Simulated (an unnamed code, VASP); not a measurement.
# GeS (GeS monolayer (from Pnma)) in two plane-wave programs

Wanted: the spread between two codes on one cell, functional and k mesh. Of the first pair: The structure shown is the start of the unnamed-code relaxation below; VASP solves that cell, so the two are compared at the walk's first step.

Method: plane waves, with VASP 6.6.1 beside it; PBE, in the unnamed code.

## Step 1: The structure

The cell holds 4 atoms: 2 Ge and 2 S. Cell: a = 4.299 Å, b = 3.646 Å, c = 29.162 Å, α = 90.0°, β = 90.0°, γ = 90.0°. Vacuum lies along c. The height across the vacuum is the one that the program set for its solve, not the one typed.

Coordinates:

```cif
data_structure
_symmetry_space_group_name_H-M 'P 1'
_symmetry_Int_Tables_number 1
_cell_length_a 4.2990
_cell_length_b 3.6460
_cell_length_c 29.1621
_cell_angle_alpha 90.000
_cell_angle_beta 90.000
_cell_angle_gamma 90.000
_cell_volume 457.09
loop_
_atom_site_label
_atom_site_type_symbol
_atom_site_fract_x
_atom_site_fract_y
_atom_site_fract_z
_atom_site_occupancy
Ge1 Ge 0.00000 0.00000 0.41149 1
Ge2 Ge 0.50000 0.50000 0.50343 1
S3 S 0.87000 0.00000 0.49322 1
S4 S 0.37000 0.50000 0.42170 1
```

## Step 2: unnamed code: relaxation, PBE

The unnamed code runs on its default PAW (the set named soft_2) files.

The two programs are compared at the cell with which this relaxation starts, whose forces are those of its first step.

Input file input.yaml:

```yaml
crystal:
  lattice:
    - [4.299, 0.0, 0.0]
    - [0.0, 3.646, 0.0]
    - [0.0, 0.0, 26.68104]
  atoms:
    - { symbol: Ge, position: [0.0, 0.0, 0.4497576] }
    - { symbol: Ge, position: [0.5, 0.5, 0.5502424] }
    - { symbol: S, position: [0.87, 1.0, 0.5390862] }
    - { symbol: S, position: [0.37, 0.5, 0.4609138] }
  periodic: [true, true, false]
basis:
  ecutwfc: 420
  xc_grid: 2
hamiltonian:
  xc: pbe
kpoints:
  mp_grid: { grid: [8, 9, 1] }
scf:
  occupations: { method: fermi_dirac, width: 0.02 }
  max_iter: 60
relax:
  f_tol: 0.005
  max_steps: 60
  cell: {}
output:
  forces: true
checkpoint:
  write: "../cell.run"
  compress: false
  write_wavefunctions: false
  write_every: 100000
```

The run is started by

```
$ dft run input.yaml --threads 4 --pin off --max-ram 15073MiB --backend cpu --events-out ev --progress --plain --runs-dir out
```

Numbers of over 12 decimals in the logs are rounded to 6 here.

The program printed:

```text
Warning: crystal.periodic: the lattice vector that does not repeat stood 0.000° off the slab's normal, 26.681 Å along it as the deck builds it. The run solves the slab on a vector along the normal, 29.162 Å long, with every atom where it was (on the deck's vector they left 24.00 Å outside them, and the widest stretch free of ions among them is 2.09 Å). A fractional position that the run reports is one of the run's ce [...]
crystal.periodic: the lattice vector that does not repeat stood 0.000° off the slab's normal, 26.681 Å along it as the deck builds it. The run solves the slab on a vector along the normal, 29.162 Å long, with every atom where it was (on the deck's vector they left 24.00 Å outside them, and the widest stretch free of ions among them is 2.09 Å). A fractional position that the run reports is one of the run's cell, which [...]
Engine: dft, aarch64-unknown-linux-gnu
Pseudopotentials: kind: paw
Pseudopotential: Ge, paw, valence charge 14, recommended cutoff 420 eV (normal), Ge.paw
Pseudopotential: S, paw, valence charge 6, recommended cutoff 420 eV (normal), S.paw
Functional definition: PBE
  parameter kappa = 0.804
  parameter beta = 0.066725
  exchange = pbe_x(kappa = kappa, mu = beta*pi^2/3)
  correlation = pbe_c(beta = beta)
Crystal: 4 atoms, lattice volume = 457.091 Å³
Basis set: ecut = 420 eV, 8971 PW (Γ), exchange–correlation on 60×50×400 points (8 copies of the dense FFT grid, shifted against one another)
Bands: 24, of which v1, the nominal top of the filled ones, is band 20 counted from 1 (19 counted from 0)
Symmetry: 4 space group operations
Space group: Pmn21 (ITA 31), of the structure as read, at distance tolerance 7.7e-5 Å
k-points: 25 of 72 (time reversal used)
Non-local potential: Ge, projectors of the file, l = 0: 2, l = 1: 2, l = 2: 3, l = 3: 1
Non-local potential: S, projectors of the file, l = 0: 2, l = 1: 2, l = 2: 2
PAW form: soft (Blöchl's): semilocal exchange-correlation on the pseudo side does not see the compensation charge
PAW one-centre angular grid: Ge, 590 points (default); XC on 64 Gauss nodes
PAW one-centre angular grid: S, 110 points (default); XC on 64 Gauss nodes
Initial density: superposition of atomic densities (neutral atoms: chi_scale 0, normalization atom), corrected by the library's trained network
Initial wavefunctions: pseudopotential atomic-orbital guess
Functional: x = pbe(κ = 0.804, μ = 0.219515), c = pbe(β = 0.066725)
SCF iter   1: F=—  HF=-10395.002781 eV  |F-HF|=—  |Δ(HF+E_count)|=         —  Δρ=9.89e-4  dr2=7.11e-3  ethr=1.77e-3  ⟨swp⟩=10.2  Hψ=3541  notcnv=0
[...]
SCF iter   4: F=—  HF=-10395.034906 eV  |F-HF|=—  |Δ(HF+E_count)|=   1.01e-4  Δρ=3.31e-6  dr2=7.49e-8  ethr=1.36e-9  ⟨swp⟩=3.6  Hψ=1336  notcnv=0
SCF iter   5: F=—  HF=-10395.034906 eV  |F-HF|=—  |Δ(HF+E_count)|=   1.60e-8  Δρ=1.34e-6  dr2=1.72e-8  ethr=1.87e-10  ⟨swp⟩=2.8  Hψ=934  notcnv=0
SCF iter   6: F=-10395.034906 eV  HF=-10395.034906 eV  |F-HF|=1.76e-9  |Δ(HF+E_count)|=   2.51e-9  Δρ=2.86e-7  dr2=2.85e-10  ethr=1.98e-11  ⟨swp⟩=6.2  Hψ=2632  notcnv=0
SCF 5 converged in 6 iterations: F = -10395.034906 eV  dr2 = 2.85e-10
relax step   5: F+E_penalty+E_count = -10395.03490573 eV  Δ(F+E_penalty+E_count) = -3.750e-4 eV  max|allowed force component| = 3.954e-2 eV/Å  Δτ_max = 0.0041 Å  P = -0.054 N/m  Ω = 476.738 Å³  energy of the carried Pulay correction = -4.218e-4 eV  fix = [c, alpha, beta]  reactions: c -0.000 N/m  (6 SCF iters, dr2 threshold 7.92e-9 eV, accepted)
[...]
relax step   6: F+E_penalty+E_count = -10395.03557597 eV  Δ(F+E_penalty+E_count) = -6.702e-4 eV  max|allowed force component| = 1.670e-2 eV/Å  Δτ_max = 0.0109 Å  P = -0.026 N/m  Ω = 478.995 Å³  energy of the carried Pulay correction = -4.691e-4 eV  fix = [c, alpha, beta]  reactions: c -0.000 N/m  (5 SCF iters, dr2 threshold 9.77e-8 eV, accepted)
[...]
relax step   7: F+E_penalty+E_count = -10395.03569889 eV  Δ(F+E_penalty+E_count) = -1.229e-4 eV  max|allowed force component| = 2.346e-3 eV/Å  Δτ_max = 0.0103 Å  P = +0.002 N/m  Ω = 480.752 Å³  energy of the carried Pulay correction = -5.058e-4 eV  fix = [c, alpha, beta]  reactions: c +0.000 N/m  (6 SCF iters, dr2 threshold 1.74e-8 eV, accepted)
[...]
relax step   8: F+E_penalty+E_count = -10395.03644217 eV  Δ(F+E_penalty+E_count) = -7.433e-4 eV  max|allowed force component| = 2.512e-3 eV/Å  Δτ_max = 0.0000 Å  P = +0.010 N/m  Ω = 480.752 Å³  fix = [c, alpha, beta]  reactions: c +0.000 N/m  stress off target by 1.72e-2 N/m on what of the cell is left free  SCF on the basis re-selected at this cell (its energy is not comparable with the rows above)  (8 SCF iters)
basis re-selected at this cell: Δ(F+E_penalty+E_count) = -7.433e-4 eV, ΔP = +0.008 N/m vs the last step (what re-selecting the basis moved, of the pressure what is left beyond the Pulay correction that the steps carried, after the strain that the cell walked since its last selection, with what the two solves' SCF thresholds leave and, on support functions, any second-order correction that the steps lacked; it is no measure of the basis error at this ecutwfc). The dense FFT grid was sized anew with the basis: this SCF ran on 32×25×200 points, the steps before it on 30×25×200, so part of this shift can come from that change (see relax.cell in the input reference). [rest of the remark cut]
SCF converged after 8 iterations
Free energy (F): -10395.036442 eV
Harris-Foulkes:  -10395.036442 eV  (|F-HF|=1.07e-9)
Internal energy: -10395.036442 eV  (E = F + TS)
E sigma→0 (E₀):  -10395.036442 eV
Fermi energy:    -4.213164 eV
--- Per-component energies (eV) ---
  E_band       = -791.800309
  E_kinetic    = 430.398125
  E_local      = -56169.400309  (includes V_loc(G=0)·N_el)
  E_nonlocal   = 885.690739
  E_hartree    = 27490.105391
  E_xc         = -343.464636
  E_vxc        = -300.924439  (∫ρ·V_xc dr)
  E_paw        = -5230.591213  (= ΣΔE_a)
  E_vpaw       = -617.775726  (= ΣTr[D̂ρ^β])
  E_aug_tail   = 0.000635  (compensation charges beyond the density's cutoff)
  E_ewald      = 22542.224826
  E_smearing   = -0.000000  (= −TS)
  E_closure    = -0.000000  (closes the sum)
  Σ components = -10395.036442   (vs F -10395.036442, Δ=0.00e0)
--- Forces (eV/Å), atoms counted from 1 ---
  atom   1  Ge    -0.00176813    -0.00000000     0.00251224
  atom   2  Ge    -0.00176813    -0.00000000    -0.00251224
  atom   3  S      0.00176849     0.00000000    -0.00053181
  atom   4  S      0.00176849     0.00000000     0.00053181
  max |Σ_I F_I| component: 7.15e-7 eV/Å
--- 2D stress c σ (N/m, compression-positive) ---
        0.017219      -0.000000      -0.000000
       -0.000000       0.002075      -0.000000
       -0.000000      -0.000000       0.000000
  P = ½ c Tr σ = 0.0096 N/m
--- Relaxed structure (7 steps of the walk, 7 accepted, 1 SCFs on fresh bases) ---
  F+E_penalty+E_count = -10395.03644217 eV   max|allowed force component| = 2.512e-3 eV/Å   (the final SCF, on the basis selected at the relaxed cell)
  cell:  # Å, volume = 480.7524 Å³
    - [4.532876, 3.7157654175291936e-17, 0]
    - [3.151356295024759e-17, 3.636882, 0]
    - [0, 0, 29.162077936384]
  atoms:
    - { symbol: Ge, position: [0.00412346, 8.0968026197120115e-19, 0.413336] }
    - { symbol: Ge, position: [0.504123, 0.500000, 0.501587] }
    - { symbol: S, position: [0.865877, 1.000000, 0.493661] }
    - { symbol: S, position: [0.365877, 0.500000, 0.421262] }
```

Wall time 40 s (4 threads of Arm Neoverse V2, shared host); peak memory 0.77 GiB.

The column dr2 measures how far the density is from self-consistency, as an energy; F and HF (Harris–Foulkes) agree once it is small.

## Step 3: VASP: single point, PBE, start cell, pair 1

The same cell, functional, mesh and smearing now go to VASP, with its own data sets.

Lines of VASP's logs that name or quote its potential files are left out.

Input file INCAR:

```
SYSTEM = GeS
PREC = Accurate
ENCUT = 410
EDIFF = 1E-06
NELM = 120
ISMEAR = -1
SIGMA = 0.02
LREAL = .FALSE.
ALGO = Normal
GGA = PE
NBANDS = 26
LORBIT = 11
LWAVE = .FALSE.
LCHARG = .FALSE.
ISIF = 2
LDIPOL = .TRUE.
IDIPOL = 3
DIPOL = 0.5 0.5 0.457
LVHAR = .TRUE.
LASPH = .TRUE.
GGA_COMPAT = .FALSE.
EFERMI = MIDGAP
NELMDL = -8
```

Input file POSCAR:

```
GeS
1.0
    4.2990000000      0.0000000000      0.0000000000
    0.0000000000      3.6460000000      0.0000000000
    0.0000000000      0.0000000000     29.1620780000
Ge S
2 2
Direct
    0.0000000000      0.0000000000      0.4114933442
    0.5000000000      0.5000000000      0.5034291109
    0.8700000000      0.0000000000      0.4932220537
    0.3700000000      0.5000000000      0.4217004015
```

Input file KPOINTS:

```
Automatic mesh
0
Gamma
8 9 1
0 0 0
```

Potentials, in the order of the species: Ge_d and S (PBE family, release 64).

The run is started by

```
$ mpirun -np 1 vasp_std
```

The program printed:

```text
[banner, memory and clock lines left out]
running    1 mpi-ranks, on    1 nodes
 distrk:  each k-point on    1 cores,    1 groups
 distr:  one band on    1 cores,    1 groups

 POSCAR found type information on POSCAR GeS
 POSCAR found :  2 types and       4 ions
 LDA part: xc-table for (Slater+PW92), standard interpolation
 POSCAR, INCAR and KPOINTS ok, starting setup
 FFT: planning ... GRIDC
 FFT: planning ... GRID_SOFT
 FFT: planning ... GRID
 WAVECAR not read
 entering main loop
       N       E                     dE             d eps       ncg     rms          rms(c)
DAV:   1     0.272727353274E+03    0.27273E+03   -0.16608E+04  1508   0.131E+03
DAV:   2     0.240945679222E+02   -0.24863E+03   -0.24416E+03  1766   0.271E+02
DAV:   3    -0.169704213980E+02   -0.41065E+02   -0.40800E+02  1920   0.128E+02
DAV:   4    -0.186083499582E+02   -0.16379E+01   -0.16320E+01  1596   0.312E+01
DAV:   5    -0.186759872203E+02   -0.67637E-01   -0.67521E-01  1996   0.626E+00
DAV:   6    -0.186777132522E+02   -0.17260E-02   -0.17258E-02  2008   0.801E-01
DAV:   7    -0.186777529044E+02   -0.39652E-04   -0.39652E-04  2050   0.115E-01
DAV:   8    -0.186777547746E+02   -0.18703E-05   -0.18703E-05  2022   0.239E-02    0.888E+00
DAV:   9    -0.181890201028E+02    0.48873E+00   -0.14135E+00  1772   0.635E+00    0.597E+00
DAV:  10    -0.181723265265E+02    0.16694E-01   -0.37796E-01  1768   0.291E+00    0.119E+00
DAV:  11    -0.181602170635E+02    0.12109E-01   -0.67371E-02  1716   0.172E+00    0.285E-01
DAV:  12    -0.181578150810E+02    0.24020E-02   -0.83470E-03  1652   0.666E-01    0.124E-01
DAV:  13    -0.181575312934E+02    0.28379E-03   -0.55824E-04  1888   0.140E-01    0.628E-02
DAV:  14    -0.181568842341E+02    0.64706E-03   -0.64518E-04  1696   0.900E-02    0.264E-02
[...]
DAV:  19    -0.181576459691E+02   -0.56972E-04   -0.13027E-06  1338   0.596E-03    0.258E-03
DAV:  20    -0.181577357768E+02   -0.89808E-04   -0.52030E-06  1260   0.701E-03    0.250E-03
DAV:  21    -0.181577530243E+02   -0.17248E-04   -0.44598E-07  1242   0.316E-03    0.158E-03
DAV:  22    -0.181577785571E+02   -0.25533E-04   -0.13166E-06  1202   0.347E-03    0.148E-03
DAV:  23    -0.181577849232E+02   -0.63662E-05   -0.17513E-07  1242   0.178E-03    0.911E-04
DAV:  24    -0.181577908970E+02   -0.59738E-05   -0.20302E-07  1154   0.163E-03    0.656E-04
DAV:  25    -0.181577930586E+02   -0.21616E-05   -0.40575E-08  1188   0.983E-04    0.404E-04
DAV:  26    -0.181577938683E+02   -0.80970E-06   -0.13061E-08  1122   0.761E-04
   1 F= -.18157794E+02 E0= -.18157794E+02  d E =-.840066E-17
```

(Continued in part 2 of 2.)

[Lines on the potential files, build, host, timing and source positions are cut from VASP's logs without a mark.]

[Logs are printed without paths, hosts, clocks, repeated set-up lines and the standing remarks that a program may print on its own settings, such as how far it seeks lower states.]

[Hosts, paths, dates, database ids (printed as entryN), source tags and the programs' standing remarks are cut or masked in the printed files.]

[VASP runs that did not converge can be left out without a line of their own.]
